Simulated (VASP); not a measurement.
# TlBiPbS3 (P1) in VASP: notebook

The runs below take TlBiPbS3 through single point, with PBEsol.

Everything below comes from runs of VASP 6.6.1. Logs are shortened: lines on timing, memory, paths and dates and some standing lists are left out, and cuts for length are marked.

### 1 The cell of the first run

The typed cell holds 24 atoms: a = 13.589 Å, b = 7.416 Å, c = 15.481 Å, α = 80.43°, β = 28.62°, γ = 90.00°.

### 2 Single point, PBEsol

INCAR reads:

```
SYSTEM = TlBiPbS3
PREC = Accurate
ENCUT = 520
EDIFF = 1E-7
ISMEAR = -1
SIGMA = 0.05
LREAL = Auto
LASPH = .TRUE.
NELM = 60
ALGO = Normal
ISIF = 2
LWAVE = .FALSE.
LCHARG = .FALSE.
GGA = PS
NBANDS = 138
```

KPOINTS reads:

```
Automatic mesh
0
G
  2 1 1
  0 0 0
```

POSCAR reads:

```
TlBiPbS3
1.0
    0.0000000000      0.0000000000    -13.5893050000
   -4.2374210000      6.0857420000      0.0000000000
    4.2374210000      6.0857420000    -13.5893050000
Tl Bi Pb S
4 4 4 12
Direct
    0.4874962550      0.3915848047      0.0491831411
    0.4224812838      0.3999563588      0.5936118865
   -0.1376935605     -0.1244396107      0.1769229398
    0.1296878882     -0.0291365630      0.4396863366
    0.9214084150      0.5019343206     -0.0467720742
    0.8137450847      0.4994098310      0.5595407456
    0.3293534227     -0.0848886132      0.0184053479
    0.3793210804      0.0273248985      0.4760648278
    0.1638321657      0.5229934482      0.0174501000
    0.2282702582      0.5452955813      0.4687631810
    0.6645723965     -0.0078095104     -0.0061575622
    0.6810756214      0.0058051490      0.5385820432
    0.2624075614      0.7022077226      0.2288537651
    0.9081685924      0.7912339398      0.3392609119
   -0.0038536065      0.3418538244      0.3260187209
    0.4007689002      0.7838882518      0.6029763245
    0.9824826008      0.7818444608      0.7324984081
    0.0316227129      0.2545541095      0.7828707436
    0.8353762278      0.3168463813      0.2003132354
    0.4917733026      0.3589714953      0.2469694072
    0.5654782789      0.8487268519      0.2625920308
    0.8306359907      0.1814534834      0.6783595024
    0.3649271583      0.2843377464      0.8202769415
    0.6883117796      0.8275208474      0.7093829517
```

Potentials or basis: VASP PAW PBE potentials, release 64 (Tl_d, Bi_d, Pb_d, S).

Started as:

```bash
$ cat potpaw_PBE.64/Tl_d/POTCAR potpaw_PBE.64/Bi_d/POTCAR potpaw_PBE.64/Pb_d/POTCAR potpaw_PBE.64/S/POTCAR > POTCAR
$ mpirun -np 1 vasp_std > vasp.out
```

OUTCAR:

```text
SYSTEM = TlBiPbS3
   PREC = Accurate
   ENCUT = 520
   EDIFF = 1E-7
   ISMEAR = -1
   LREAL = Auto
   LASPH = .TRUE.
   NELM = 60
   ISIF = 2
   GGA = PS

 ion  position               nearest neighbor table
   1  0.487  0.392  0.049-  20 3.08  13 3.10   4 3.47  11 3.54
   2  0.422  0.400  0.594-  23 2.80  16 2.88  18 3.10  19 3.19   5 3.57   3 3.81   8 3.85
   3  0.862  0.876  0.177-  21 2.93  16 3.03  14 3.05  19 3.34   9 3.76   8 3.76   2 3.81  12 3.99

   4  0.130  0.971  0.440-  22 2.86  17 2.91  24 3.02  13 3.11   1 3.47  11 3.47  10 3.54   8 3.93

   5  0.921  0.502  0.953-  18 2.69  20 2.77  19 2.88  17 3.06  16 3.23   2 3.57
   6  0.814  0.499  0.560-  15 2.50  14 2.80  13 2.88  22 2.88  24 3.02  23 3.27
   7  0.329  0.915  0.018-  14 2.62  13 2.65  24 2.68   9 3.69  12 3.81
   8  0.379  0.027  0.476-  21 2.42  16 2.65  17 2.86  20 2.92  18 3.31   3 3.76   2 3.85   4 3.93

   9  0.164  0.523  0.017-  19 2.58  23 2.66  15 2.93   7 3.69   3 3.76  12 4.11
  10  0.228  0.545  0.469-  20 2.55  21 2.86  18 3.02  17 3.06  13 3.30   4 3.54  11 3.94
  11  0.665  0.992  0.994-  18 2.94  17 2.98  21 2.99  22 3.05  13 3.20   4 3.47   1 3.54  10 3.94

  12  0.681  0.006  0.539-  14 2.55  15 2.81  24 2.84  16 3.32  23 3.44   7 3.81   3 3.99   9 4.11

  13  0.262  0.702  0.229-   7 2.65   6 2.88   1 3.10   4 3.11  11 3.20  10 3.30
  14  0.908  0.791  0.339-  12 2.55   7 2.62   6 2.80   3 3.05
  15  0.996  0.342  0.326-   6 2.50  12 2.81   9 2.93
  16  0.401  0.784  0.603-   8 2.65   2 2.88   3 3.03   5 3.23  12 3.32
  17  0.982  0.782  0.732-   8 2.86   4 2.91  11 2.98   5 3.06  10 3.06
  18  0.032  0.255  0.783-   5 2.69  11 2.94  10 3.02   2 3.10   8 3.31
  19  0.835  0.317  0.200-   9 2.58   5 2.88   2 3.19   3 3.34
  20  0.492  0.359  0.247-  10 2.55   5 2.77   8 2.92   1 3.08
  21  0.565  0.849  0.263-   8 2.42  10 2.86   3 2.93  11 2.99
  22  0.831  0.181  0.678-   4 2.86   6 2.88  11 3.05
  23  0.365  0.284  0.820-   9 2.66   2 2.80   6 3.27  12 3.44
  24  0.688  0.828  0.709-   7 2.68  12 2.84   4 3.02   6 3.02

  LATTYP: Found a base centered orthorhombic cell.
 ALAT       =     8.4748420000
 B/A-ratio  =     1.4361900788
 C/A-ratio  =     1.6034877110

  Lattice vectors:

 A1 = (  -4.2374210000,  -6.0857420000,   0.0000000000)
 A2 = (  -4.2374210000,   6.0857420000,   0.0000000000)
 A3 = (   0.0000000000,   0.0000000000, -13.5893050000)

Analysis of symmetry for initial positions (statically):
=====================================================================
 Subroutine PRICEL returns:
 Original cell was already a primitive cell.

 Routine SETGRP: Setting up the symmetry group for a
 base centered orthorhombic supercell.

 Subroutine GETGRP returns: Found  1 space group operations
 (whereof  1 operations were pure point group operations)
 out of a pool of  8 trial point group operations.

[... 174 lines left out ...]
   IALGO  =     38    algorithm
   IMIX   =      4    mixing-type and parameters
     AMIX     =   0.40;   BMIX     =  1.00
     AMIX_MAG =   1.60;   BMIX_MAG =  1.00
  volume/ion in A,a.u.               =      29.20       197.07
  Fermi-wavevector in a.u.,A,eV,Ry     =   1.145331  2.164362 17.847901  1.311784
  Thomas-Fermi vector in A             =   2.282020
   LORBIT       =      0    0 simple, 1 ext, 2 COOP (PROOUT), +10 PAW based schemes
   GGA     = PS    functional components
   LHFCALC =     F    Hartree Fock is set to
   AEXX    =    0.0000 exact exchange contribution
   IVDW    =     0    specifies the selected vdW correction
   LEPSILON=     F    determine dielectric tensor
   LRPA    =     F    only Hartree local field effects (RPA)
 non-spin polarized calculation
  energy-cutoff  :      520.00
  volume of cell :      700.88
 maximum number of plane-waves:     18876
 NGX is ok and might be reduce to   108
   NGX = 51   NGY = 27   NGZ = 57

 number of electron     240.0000000 magnetization

 Free energy of the ion-electron system (eV)
  ---------------------------------------------------
  ext. energy  EPLUGINS =         0.00000000
  ---------------------------------------------------
  free energy    TOTEN  =      -101.64906834 eV

  energy without entropy =     -101.64519111  energy(sigma->0) =     -101.64712973

 E-fermi :   4.4331     XC(G=0):  -9.2714

 val. band max:        4.1718212807   @ k =   0.0000   0.0000   0.0000
 cond. band min:       4.6875250978   @ k =   0.0000   0.0000   0.0000
 fundamental gap:      0.5157038171
 Fermi energy:         4.4331369970

 k-point     1 :       0.0000    0.0000    0.0000
  band No.  band energies     occupation
      1     -19.0947      2.00000
      2     -19.0897      2.00000
      3     -19.0769      2.00000
      4     -19.0616      2.00000
      5     -19.0577      2.00000
      6     -18.9533      2.00000
[... 124 lines left out ...]
    131       6.6918      0.00000
    132       6.8879      0.00000

 k-point     2 :       0.5000    0.0000    0.0000
  band No.  band energies     occupation
      1     -19.0947      2.00000
      2     -19.0894      2.00000
      3     -19.0768      2.00000
      4     -19.0615      2.00000
      5     -19.0576      2.00000
      6     -18.9533      2.00000
[... 124 lines left out ...]
    131       6.8098      0.00000
    132       6.8365      0.00000
 [bands above 132 left out]

------------------------ aborting loop because EDIFF is reached ----------------------------------------

  FORCE on cell =-STRESS in cart. coord.  units (eV):
  Direction    XX          YY          ZZ          XY          YZ          ZX
  --------------------------------------------------------------------------------------
  -------------------------------------------------------------------------------------
  Total      -12.8270021      1.4776007     -7.2846070      4.0505610     -0.7653346     -1.2551593
  in kB      -29.3219841      3.3777326    -16.6523035      9.2594110     -1.7495226     -2.8692410
  external PRESSURE =     -14.1988516 kB  Pullay stress =       0.0000000 kB

 VOLUME and BASIS-vectors are now :
 -----------------------------------------------------------------------------
  energy-cutoff  :      520.00
  volume of cell :      700.88
      direct lattice vectors                 reciprocal lattice vectors
     0.000000000  0.000000000-13.589305000    -0.117996300 -0.082159250 -0.073587281
    -4.237421000  6.085742000  0.000000000    -0.117996300  0.082159250  0.000000000
     4.237421000  6.085742000-13.589305000     0.117996300  0.082159250  0.000000000

 POSITION                                       TOTAL-FORCE (eV/Angst)
 -----------------------------------------------------------------------------------
     -1.45090      2.68240     -7.29310        -0.156881      0.239025      0.161191
      0.82060      6.04660    -13.80800         0.108132     -0.439896     -0.033521
     -2.96042      6.40514    -14.12241        -0.174438      0.041084     -0.163536
     -2.25082      8.58424     -7.73740         0.002215      0.637175      0.057215
      1.91232      8.85574    -25.47500         0.251654     -0.214726      0.596125
      0.25480      6.44450    -18.66200         0.411232      0.340614     -0.113075
[... 16 lines left out ...]
      2.27100      6.72240    -16.10610        -0.079887     -0.183782     -1.116575
     -0.50060      9.35320    -18.99370         0.779751     -0.703274      0.726242
 -----------------------------------------------------------------------------------
    total drift:                                0.019242      0.012111      0.004429

  FREE ENERGIE OF THE ION-ELECTRON SYSTEM (eV)
  ---------------------------------------------------
  free  energy   TOTEN  =      -101.6490683444 eV

  energy  without entropy=     -101.6451911120  energy(sigma->0) =     -101.64712973
```

stdout:

```text
POSCAR found type information on POSCAR TlBiPbS
 POSCAR found :  4 types and      24 ions
 scaLAPACK will be used
 -----------------------------------------------------------------------------
|                                                                             |
|                                                                             |
|     You enforced a specific xc type in the INCAR file but a different       |
[... 21 lines left out ...]
|                                                                             |
 -----------------------------------------------------------------------------

 POSCAR, INCAR and KPOINTS ok, starting setup
 FFT: planning ... GRIDC
 FFT: planning ... GRID_SOFT
 FFT: planning ... GRID
 WAVECAR not read
 entering main loop
```

Wall time 21 min (1 thread of Oxide Virtual Turin-like, shared host); peak memory 1.3 GiB.

What came out:

| Quantity | Value |
| --- | --- |
| Free energy | -101.6491 eV |
| Pressure | -1.4 GPa |
| Largest force | 1.594 eV/Å |
| Band gap on the k mesh | 0.52 eV |

Forces in eV/Å, atoms in the order of the input:
```
Tl  -0.157  0.239  0.161
Tl   0.108 -0.440 -0.034
Tl  -0.174  0.041 -0.164
Tl   0.002  0.637  0.057
Bi   0.252 -0.215  0.596
Bi   0.411  0.341 -0.113
Bi  -0.692  0.270 -0.884
Bi   0.871  1.184  0.258
Pb   0.018 -0.184 -0.655
Pb   0.686  0.661  0.140
Pb  -0.530 -0.657 -0.116
Pb  -0.069  0.950 -0.139
S   -0.336 -0.069 -0.129
S    0.042 -0.944  0.605
S   -0.171 -1.407  0.475
S    0.480  0.501 -0.415
S    0.020  0.842 -0.295
S   -0.286  0.731 -0.077
S    0.058 -0.051  1.080
S   -0.659 -1.289 -0.227
S   -0.306 -1.475  0.523
S   -0.270  1.219 -0.256
S   -0.080 -0.184 -1.117
S    0.780 -0.703  0.726
```

Stress tensor (GPa, compression positive):
```
-2.93  0.93 -0.29
 0.93  0.34 -0.17
-0.29 -0.17 -1.67
```

Caveat: the k points lie up to 0.89 Å⁻¹ apart, too coarse for converged energies, forces and pressures; the atoms stand as in a frame of molecular dynamics; the PAW data sets were made with another functional, which shifts forces and pressure a little; spin-orbit coupling is left out, which moves the levels of the heavy elements.

### 3 Single point, PBEsol

INCAR reads:

```
SYSTEM = TlBiPbS3
ALGO = Normal ; EDIFF = 1E-7
ENCUT = 520 ; GGA = PS
ISIF = 2 ; ISMEAR = -1
LASPH = .True. ; LCHARG = .True.
LELF = .True. ; LREAL = Auto
LVHAR = .True. ; LWAVE = .False.
NBANDS = 138 ; NELM = 80
PREC = Accurate ; SIGMA = 0.05
```

KPOINTS reads:

```
k-points
0
Gamma
  2 1 1
  0 0 0
```

POSCAR reads:

```
TlBiPbS3
1.0
    0.0000000000      0.0000000000    -13.5893050000
   -4.2374210000      6.0857420000      0.0000000000
    4.2374210000      6.0857420000    -13.5893050000
Tl Bi Pb S
4 4 4 12
Direct
    0.4711863759      0.4328403809      0.0134815303
    0.4373757866      0.3944216111      0.5896818885
   -0.1807968256     -0.2212153530      0.1829455742
    0.1384046031      0.0798095403      0.4019394396
    0.8110952008      0.5379791659      0.0006240152
    0.7674507250      0.4439981036      0.5594456836
    0.3707264498     -0.1166365586     -0.0078675692
    0.3520511402      0.0193683676      0.5088170205
    0.0829931645      0.3799043304      0.0701640426
    0.1894766193      0.4881015589      0.4489739858
    0.7555593785      0.1524133727     -0.0891014544
    0.6561350933     -0.0482774485      0.5166180387
    0.3156758392      0.7614190213      0.1994498424
    1.0206523110      0.7652595800      0.1833018279
   -0.0324902010      0.2590438539      0.3318947696
    0.2034404448      0.8843249909      0.8005476179
    0.9200835128      0.8200515810      0.7819387761
    0.1213771090      0.3762552343      0.7112703296
    0.7535649640      0.1577448791      0.2346312683
    0.4542648083      0.2599007259      0.2614818763
    0.5348922965      0.8126506553      0.2871659324
    0.7811386979      0.2481515613      0.6981422514
    0.4434728941      0.2474328733      0.7688113250
    0.5713645642      0.7147901181      0.7767617749
```

Potentials or basis: VASP PAW PBE potentials, release 64 (Tl_d, Bi_d, Pb_d, S).

Started as:

```bash
$ cat potpaw_PBE.64/Tl_d/POTCAR potpaw_PBE.64/Bi_d/POTCAR potpaw_PBE.64/Pb_d/POTCAR potpaw_PBE.64/S/POTCAR > POTCAR
$ mpirun -np 1 vasp_std > vasp.out
```

OUTCAR:

```text
SYSTEM = TlBiPbS3
   EDIFF = 1E-7
   ENCUT = 520
   GGA = PS
   ISIF = 2
   ISMEAR = -1
   LASPH = .True.
   LREAL = Auto
   NELM = 80
   PREC = Accurate

 ion  position               nearest neighbor table
   1  0.471  0.433  0.013-  24 2.89  22 3.09  13 3.22   4 3.24  15 3.39  11 3.48   7 3.68   6 3.97
                            10 3.99
   2  0.437  0.394  0.590-  18 2.78  23 2.88   3 3.37   8 3.79   9 3.92  12 4.03
   3  0.819  0.779  0.183-  21 2.60  16 2.67  14 2.74  19 2.97   2 3.37   5 3.66  12 3.92   9 3.92
                             8 3.96
   4  0.138  0.080  0.402-  20 2.75  22 3.00  13 3.23   1 3.24  10 3.43  11 3.89
[... 537 lines left out ...]
  in kB        1.1165426    -12.2349271     24.6256207     12.9259066      3.5940354      9.4008841
  external PRESSURE =       4.5024121 kB  Pullay stress =       0.0000000 kB

 VOLUME and BASIS-vectors are now :
 -----------------------------------------------------------------------------
  energy-cutoff  :      520.00
  volume of cell :      700.88
      direct lattice vectors                 reciprocal lattice vectors
     0.000000000  0.000000000-13.589305000    -0.117996300 -0.082159250 -0.073587281
    -4.237421000  6.085742000  0.000000000    -0.117996300  0.082159250  0.000000000
     4.237421000  6.085742000-13.589305000     0.117996300  0.082159250  0.000000000

 POSITION                                       TOTAL-FORCE (eV/Angst)
 -----------------------------------------------------------------------------------
     -1.77700      2.71620     -6.58630        -0.140721      0.097068      0.330819
      0.82740      5.98900    -13.95700        -0.091201     -0.035997      0.066563
     -2.52482      5.85284    -13.61851         0.200950     -0.123355     -0.280685
      1.36500      2.93180     -7.34290         1.016588     -0.411279      0.661302
     -2.27700      3.27780    -11.03070        -0.955342     -0.586224     -0.845154
      0.48920      6.10670    -18.03160        -2.954739      0.557810     -1.280279
[... 16 lines left out ...]
      2.20930      6.18460    -16.47410         2.364570     -0.092537      1.856841
      0.26260      9.07720    -18.32010        -0.097691     -2.258358      0.090915
 -----------------------------------------------------------------------------------
    total drift:                                0.002227      0.004934     -0.004110

  FREE ENERGIE OF THE ION-ELECTRON SYSTEM (eV)
  ---------------------------------------------------
  free  energy   TOTEN  =      -100.3501032362 eV

  energy  without entropy=     -100.3482117767  energy(sigma->0) =     -100.34915751
```

Run time: 24 min. Hardware: 1 thread of Oxide Virtual Turin-like, shared host; peak memory 1.3 GiB.

Results:

- Free energy: -100.3501 eV
- Pressure: 0.5 GPa
- Largest force: 3.268 eV/Å
- Band gap on the k mesh: 0.62 eV (least direct gap 0.74 eV)

Forces in eV/Å, atoms in the order of the input:
```
Tl  -0.141  0.097  0.331
Tl  -0.091 -0.036  0.067
Tl   0.201 -0.123 -0.281
Tl   1.017 -0.411  0.661
Bi  -0.955 -0.586 -0.845
Bi  -2.955  0.558 -1.280
Bi  -0.864  2.618  0.142
Bi   1.039 -0.114  0.218
Pb  -0.562  0.646  0.011
Pb  -0.583  0.951 -0.494
Pb   0.836 -0.757 -0.455
Pb   0.333 -0.034  0.331
S    0.390 -0.086 -0.367
S    0.671  0.425 -0.089
S   -0.010 -1.257 -0.252
S   -0.909 -1.053  0.110
S   -0.058  0.067  0.318
S    0.816  0.956  0.832
S   -0.454  0.092 -1.173
S   -0.739  0.090 -0.010
S    0.249  0.288  1.321
S    0.502  0.019 -1.042
S    2.365 -0.093  1.857
S   -0.098 -2.258  0.091
```

Levels at points of the mesh, in eV from the valence-band top:
| k point | band 116 | band 117 | band 118 | band 119 | band 120 | band 121 | band 122 | band 123 | band 124 | band 125 |
| --- | --- | --- | --- | --- | --- | --- | --- | --- | --- | --- |
| (0.00, 0.00, 0.00) | -0.85 | -0.76 | -0.55 | -0.50 | -0.12 | 0.62 | 0.66 | 1.06 | 1.35 | 1.44 |
| (0.50, 0.00, 0.00) | -0.98 | -0.91 | -0.82 | -0.65 | 0.00 | 1.05 | 1.08 | 1.22 | 1.48 | 1.51 |

Caveat: the k points lie up to 0.89 Å⁻¹ apart, too coarse for converged energies, forces and pressures; the atoms stand as in a frame of molecular dynamics; the PAW data sets were made with another functional, which shifts forces and pressure a little; spin-orbit coupling is left out, which moves the levels of the heavy elements.

(Continued in part 2 of 2.)
